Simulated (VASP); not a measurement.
# LiCu2P2 (I4/mmm) in VASP: reference runs

How does LiCu2P2 come out in PBE? The cell is run as given.

All numbers are computed with VASP 6.6.1; they aren't measurements. Logs are shortened: lines on timing, memory, paths and dates and some standing lists are left out, and cuts for length are marked.

### Step 1. Starting point

Symmetry: I4/mmm, No. 139, tetragonal system. The conventional cell has a = 3.887 Å, b = 3.887 Å, c = 9.550 Å, α = 90.00°, β = 90.00°, γ = 90.00°. Cu (site symmetry -4m2) has 4 P at 2.35 Å as nearest neighbours. P (site symmetry 4mm) has 1 P at 2.14 Å and 4 Cu at 2.35 Å as nearest neighbours. Around Li (site symmetry 4/mmm) lie 8 P at 2.95 Å and 8 Cu at 3.08 Å.

### Step 2. Single point, PBE

The input, INCAR:

```
ALGO = Normal
EDIFF = 1E-7
ENCUT = 520
GGA = PE
ISIF = 2
ISMEAR = -1
LASPH = True
LCHARG = False
LREAL = False
LWAVE = False
NBANDS = 26
NELM = 60
PREC = Accurate
SIGMA = 0.05
```

The input, KPOINTS:

```
k-points
0
Gamma
  10 10 10
```

The input, POSCAR:

```
LiCu2P2
1.0
   -1.9435000000      1.9435000000      4.7750000000
    1.9435000000     -1.9435000000      4.7750000000
    1.9435000000      1.9435000000     -4.7750000000
Cu P Li
2 2 1
Direct
    0.2500000000      0.7500000000      0.5000000000
    0.7500000000      0.2500000000      0.5000000000
    0.6120000000      0.6120000000      0.0000000000
    0.3880000000      0.3880000000      0.0000000000
    0.0000000000      0.0000000000      0.0000000000
```

Potentials or basis: VASP PAW PBE potentials, release 64 (Cu, P, Li_sv).

Command:

```bash
> cat potpaw_PBE.64/Cu/POTCAR potpaw_PBE.64/P/POTCAR potpaw_PBE.64/Li_sv/POTCAR > POTCAR
> mpirun -np 1 vasp_std > vasp.out
```

OUTCAR:

```text
EDIFF = 1E-7
   ENCUT = 520
   GGA = PE
   ISIF = 2
   ISMEAR = -1
   LASPH = True
   LREAL = False
   NELM = 60
   PREC = Accurate

 ion  position               nearest neighbor table
   1  0.250  0.750  0.500-   4 2.35   3 2.35   4 2.35   3 2.35   2 2.75   2 2.75   2 2.75   2 2.75

   2  0.750  0.250  0.500-   4 2.35   3 2.35   4 2.35   3 2.35   1 2.75   1 2.75   1 2.75   1 2.75

   3  0.612  0.612  0.000-   4 2.14   2 2.35   1 2.35   1 2.35   2 2.35
   4  0.388  0.388  0.000-   3 2.14   2 2.35   1 2.35   1 2.35   2 2.35
   5  0.000  0.000  0.000-

  LATTYP: Found a body centered tetragonal cell.
 ALAT       =     3.8870000000
 C/A-ratio  =     2.4569076409

  Lattice vectors:

 A1 = (  -1.9435000000,   1.9435000000,   4.7750000000)
 A2 = (   1.9435000000,  -1.9435000000,   4.7750000000)
 A3 = (   1.9435000000,   1.9435000000,  -4.7750000000)

Analysis of symmetry for initial positions (statically):
=====================================================================
 Subroutine PRICEL returns:
 Original cell was already a primitive cell.

 Routine SETGRP: Setting up the symmetry group for a
 body centered tetragonal supercell.

 Subroutine GETGRP returns: Found 16 space group operations
 (whereof 16 operations were pure point group operations)
 out of a pool of 16 trial point group operations.

The static configuration has the point symmetry D_4h.

Analysis of symmetry for dynamics (positions and initial velocities):
=====================================================================
 Subroutine PRICEL returns:
 Original cell was already a primitive cell.

 Routine SETGRP: Setting up the symmetry group for a
 body centered tetragonal supercell.

 Subroutine GETGRP returns: Found 16 space group operations
 (whereof 16 operations were pure point group operations)
 out of a pool of 16 trial point group operations.

The dynamic configuration has the point symmetry D_4h.

 Subroutine INISYM returns: Found 16 space group operations
 (whereof 16 operations are pure point group operations),
 and found     1 'primitive' translations

----------------------------------------------------------------------------------------

                                     Primitive cell

  volume of cell :      72.1444

  direct lattice vectors                    reciprocal lattice vectors
    -1.943500000  1.943500000  4.775000000     0.000000000  0.257267816  0.104712042
     1.943500000 -1.943500000  4.775000000     0.257267816  0.000000000  0.104712042
     1.943500000  1.943500000 -4.775000000     0.257267816  0.257267816  0.000000000

  length of vectors
     5.509538048  5.509538048  5.509538048     0.277761302  0.277761302  0.363831634

  position of ions in fractional coordinates (direct lattice)
     0.250000000  0.750000000  0.500000000
     0.750000000  0.250000000  0.500000000
     0.612000000  0.612000000  0.000000000
     0.388000000  0.388000000  0.000000000
     0.000000000  0.000000000  0.000000000

  ion indices of the primitive-cell ions
   primitive index   ion index
                 1           1
                 2           2
                 3           3
                 4           4
                 5           5

----------------------------------------------------------------------------------------

 KPOINTS: k-points

Automatic generation of k-mesh.
 Grid dimensions read from file:
 generate k-points for:   10   10   10

 Generating k-lattice:

  Cartesian coordinates                     Fractional coordinates (reciprocal lattice)
     0.000000000  0.025726782  0.010471204     0.100000000  0.000000000  0.000000000
     0.025726782  0.000000000  0.010471204     0.000000000  0.100000000  0.000000000
     0.025726782  0.025726782  0.000000000     0.000000000  0.000000000  0.100000000

  Length of vectors
     0.027776130  0.027776130  0.036383163

  Shift w.r.t. Gamma in fractional coordinates (k-lattice)
     0.000000000  0.000000000  0.000000000

 Subroutine IBZKPT returns following result:
 ===========================================

 Found    102 irreducible k-points:

 Following reciprocal coordinates:
            Coordinates               Weight
  0.000000  0.000000  0.000000      1.000000
  0.100000  0.000000 -0.000000      8.000000
  0.200000  0.000000 -0.000000      8.000000
  0.300000  0.000000 -0.000000      8.000000
  0.400000  0.000000 -0.000000      8.000000
  0.500000  0.000000  0.000000      4.000000
[... 16 lines left out ...]
  0.300000  0.300000 -0.000000      8.000000
  0.400000  0.300000 -0.000000     16.000000
 [... further k-points ...]
   k-points           NKPTS =    102   k-points in BZ     NKDIM =    102   number of bands    NBANDS=     26
   number of dos      NEDOS =    301   number of ions     NIONS =      5
   total plane-waves  NPLWV =  74088
   dimension x,y,z NGX =    42 NGY =   42 NGZ =   42
   dimension x,y,z NGXF=    84 NGYF=   84 NGZF=   84
   ions per type =               2   2   1
   NGX,Y,Z   is equivalent  to a cutoff of  12.67, 12.67, 12.67 a.u.
   NGXF,Y,Z  is equivalent  to a cutoff of  25.35, 25.35, 25.35 a.u.
 SYSTEM =  unknown system
   PREC   = accura    normal or accurate (medium, high low for compatibility)
   ISTART =      0    job   : 0-new  1-cont  2-samecut
   ICHARG =      2    charge: 1-file 2-atom 10-const
   ISPIN  =      1    spin polarized calculation?
   LNONCOLLINEAR =      F non collinear calculations
   LSORBIT =      F    spin-orbit coupling
   LASPH  =      T    aspherical Exc in radial PAW
   ENCUT  =  520.0 eV  38.22 Ry    6.18 a.u.  10.24 10.24 10.24*2*pi/ulx,y,z
   NELM   =     60;   NELMIN=  2; NELMDL= -5     # of ELM steps
   EDIFF  = 0.1E-06   stopping-criterion for ELM
   LREAL  =      F    real-space projection
   EDIFFG = 0.1E-05   stopping-criterion for IOM
   NSW    =      0    number of steps for IOM
   IBRION =     -1    ionic relax: 0-MD 1-quasi-New 2-CG
   NFREE  =      0    steps in history (QN), initial steepest desc. (CG)
   ISIF   =      2    stress and relaxation
   ISYM   =      2    0-nonsym 1-usesym 2-fastsym
   POTIM  = 0.5000    time-step for ionic-motion
   TEBEG  =    0.0;   TEEND  =   0.0 temperature during run
   PSTRESS=    0.0 pullay stress
   NELECT =      35.0000    total number of electrons
   NUPDOWN=      -1.0000    fix difference up-down
   EMIN   =  10.00;   EMAX   =-10.00  energy-range for DOS
   EFERMI =   0.00;   METHOD = LEGACY
   ISMEAR =    -1;   SIGMA  =   0.05  broadening in eV -4-tet -1-fermi 0-gaus
   EFERMI_NEDOS =   21; number of points for ismear=-14 and -15
   IALGO  =     38    algorithm
   IMIX   =      4    mixing-type and parameters
     AMIX     =   0.40;   BMIX     =  1.00
     AMIX_MAG =   1.60;   BMIX_MAG =  1.00
  volume/ion in A,a.u.               =      14.43        97.37
  Fermi-wavevector in a.u.,A,eV,Ry     =   1.286362  2.430873 22.513947  1.654728
  Thomas-Fermi vector in A             =   2.418441
   LORBIT       =      0    0 simple, 1 ext, 2 COOP (PROOUT), +10 PAW based schemes
   GGA     = PE    functional components
   LHFCALC =     F    Hartree Fock is set to
   AEXX    =    0.0000 exact exchange contribution
   IVDW    =     0    specifies the selected vdW correction
   LEPSILON=     F    determine dielectric tensor
   LRPA    =     F    only Hartree local field effects (RPA)
 non-spin polarized calculation
  energy-cutoff  :      520.00
  volume of cell :       72.14
 maximum number of plane-waves:      1962
 NGX is ok and might be reduce to    42
   NGX = 21   NGY = 21   NGZ = 21

 number of electron      34.9999998 magnetization

 Free energy of the ion-electron system (eV)
  ---------------------------------------------------
  ext. energy  EPLUGINS =         0.00000000
  ---------------------------------------------------
  free energy    TOTEN  =       -21.80121488 eV

  energy without entropy =      -21.79366514  energy(sigma->0) =      -21.79744001

 E-fermi :   6.7260     XC(G=0): -10.6035

 val. band max:        6.6821374865   @ k =  -0.4000   0.4000   0.2000
 cond. band min:       6.7400093990   @ k =   0.3000   0.1000  -0.0000
 fundamental gap:      0.0578719126
 Fermi energy:         6.7259812600

 k-point     1 :       0.0000    0.0000    0.0000
  band No.  band energies     occupation
      1     -40.3370      2.00000
      2      -7.0157      2.00000
      3      -2.8428      2.00000
      4      -0.6777      2.00000
      5       1.6996      2.00000
      6       1.6996      2.00000
[... 18 lines left out ...]
     25      13.9572      0.00000
     26      14.2402      0.00000

 k-point     2 :       0.1000    0.0000   -0.0000
  band No.  band energies     occupation
      1     -40.3371      2.00000
      2      -6.9540      2.00000
      3      -2.9107      2.00000
      4      -0.5704      2.00000
      5       1.6276      2.00000
      6       1.7230      2.00000
[... 18 lines left out ...]
     25      13.7971      0.00000
     26      14.6375      0.00000

 k-point     3 :       0.2000    0.0000   -0.0000
  band No.  band energies     occupation
      1     -40.3370      2.00000
      2      -6.7813      2.00000
      3      -3.0738      2.00000
      4      -0.3180      2.00000
      5       1.4250      2.00000
      6       1.7884      2.00000
[... 18 lines left out ...]
     25      13.5527      0.00000
     26      14.5943      0.00000

 k-point     4 :       0.3000    0.0000   -0.0000
  band No.  band energies     occupation
      1     -40.3368      2.00000
      2      -6.5398      2.00000
      3      -3.2661      2.00000
      4      -0.0547      2.00000
      5       1.1142      2.00000
      6       1.8838      2.00000
[... 18 lines left out ...]
     25      13.5892      0.00000
     26      13.8347      0.00000

 k-point     5 :       0.4000    0.0000   -0.0000
  band No.  band energies     occupation
      1     -40.3368      2.00000
      2      -6.3127      2.00000
      3      -3.4319      2.00000
      4       0.1377      2.00000
      5       0.7472      2.00000
      6       1.9901      2.00000
[... 18 lines left out ...]
     25      14.0569      0.00000
     26      14.2413      0.00000

 k-point     6 :       0.5000    0.0000    0.0000
  band No.  band energies     occupation
      1     -40.3367      2.00000
      2      -6.2155      2.00000
      3      -3.5018      2.00000
      4       0.2454      2.00000
      5       0.5348      2.00000
      6       2.0507      2.00000
[... 427 lines left out ...]
 k-point    21 :      -0.3000    0.2000    0.0000
  band No.  band energies     occupation
      1     -40.3367      2.00000
      2      -6.4358      2.00000
      3      -2.8991      2.00000
      4      -0.1930      2.00000
      5       1.1811      2.00000
      6       1.7071      2.00000
[... 18 lines left out ...]
     25      13.7730      0.00000
     26      14.2718      0.00000

 k-point    22 :      -0.2000    0.2000    0.0000
  band No.  band energies     occupation
      1     -40.3368      2.00000
      2      -6.6394      2.00000
      3      -2.8309      2.00000
      4      -0.3603      2.00000
      5       1.3134      2.00000
      6       1.7322      2.00000
[... 18 lines left out ...]
     25      13.2241      0.00000
     26      14.5702      0.00000

 k-point    23 :       0.3000    0.3000   -0.0000
  band No.  band energies     occupation
      1     -40.3366      2.00000
      2      -6.0678      2.00000
      3      -3.4649      2.00000
      4       0.6933      2.00000
      5       0.8108      2.00000
      6       1.1159      2.00000
[... 18 lines left out ...]
     25      13.3721      0.00000
     26      15.5762      0.00000

 k-point    24 :       0.4000    0.3000   -0.0000
  band No.  band energies     occupation
      1     -40.3366      2.00000
      2      -5.9377      2.00000
      3      -3.3200      2.00000
      4       0.3835      2.00000
      5       0.8371      2.00000
      6       1.1679      2.00000
[... 18 lines left out ...]
     25      14.5982      0.00000
     26      15.5263      0.00000

 [... further k-points ...]
[... 5 lines left out ...]
  --------------------------------------------------------------------------------------
  -------------------------------------------------------------------------------------
  Total        0.1256460      0.1256460      0.2140738      0.0000000      0.0000000      0.0000000
  in kB        2.7903374      2.7903374      4.7541373      0.0000000      0.0000000      0.0000000
  external PRESSURE =       3.4449374 kB  Pullay stress =       0.0000000 kB

 VOLUME and BASIS-vectors are now :
 -----------------------------------------------------------------------------
  energy-cutoff  :      520.00
  volume of cell :       72.14
      direct lattice vectors                 reciprocal lattice vectors
    -1.943500000  1.943500000  4.775000000     0.000000000  0.257267816  0.104712042
     1.943500000 -1.943500000  4.775000000     0.257267816  0.000000000  0.104712042
     1.943500000  1.943500000 -4.775000000     0.257267816  0.257267816  0.000000000

 POSITION                                       TOTAL-FORCE (eV/Angst)
 -----------------------------------------------------------------------------------
      1.94350      0.00000      2.38750        -0.000000     -0.000000      0.000000
      0.00000      1.94350      2.38750        -0.000000     -0.000000      0.000000
      0.00000      0.00000      5.84460        -0.000000     -0.000000      0.182047
      0.00000      0.00000      3.70540         0.000000      0.000000     -0.182047
      0.00000      0.00000      0.00000        -0.000000     -0.000000      0.000000
 -----------------------------------------------------------------------------------
    total drift:                               -0.000000     -0.000000      0.000000

  FREE ENERGIE OF THE ION-ELECTRON SYSTEM (eV)
  ---------------------------------------------------
  free  energy   TOTEN  =       -21.8012148798 eV

  energy  without entropy=      -21.7936651383  energy(sigma->0) =      -21.79744001
```

It took 6 min on 1 thread of Intel Xeon Platinum 8488C (Sapphire Rapids), shared host; peak memory 0.37 GiB.

Results:

```yaml
Free_energy: -21.8012 eV
Largest_force: 0.182 eV/Å
Band_gap_on_the_k_mesh: none (metal or under the smearing width)
```

Forces on the atoms (eV/Å):
```
Cu   0.000  0.000  0.000
Cu   0.000  0.000  0.000
P    0.000  0.000  0.182
P    0.000  0.000 -0.182
Li   0.000  0.000  0.000
```

Levels at points of the mesh, in eV from the Fermi level:
```tsv
k point	band 16	band 17	band 18	band 19	band 20	band 21
(0.00, 0.00, 0.00)	-1.61	-0.85	-0.85	2.46	2.46	2.99
(0.50, 0.00, 0.00)	-1.14	-0.87	0.67	1.68	2.28	4.09
(0.50, 0.50, 0.00)	-2.34	-1.93	-1.29	0.98	2.47	2.59
(0.50, 0.50, 0.50)	-1.60	1.36	1.53	1.92	1.92	2.05
```

Caveat: the cutoff is under 1.25 times the usual one of these potentials, so pressure, stress and relaxed cells hold a basis-set (Pulay) error.
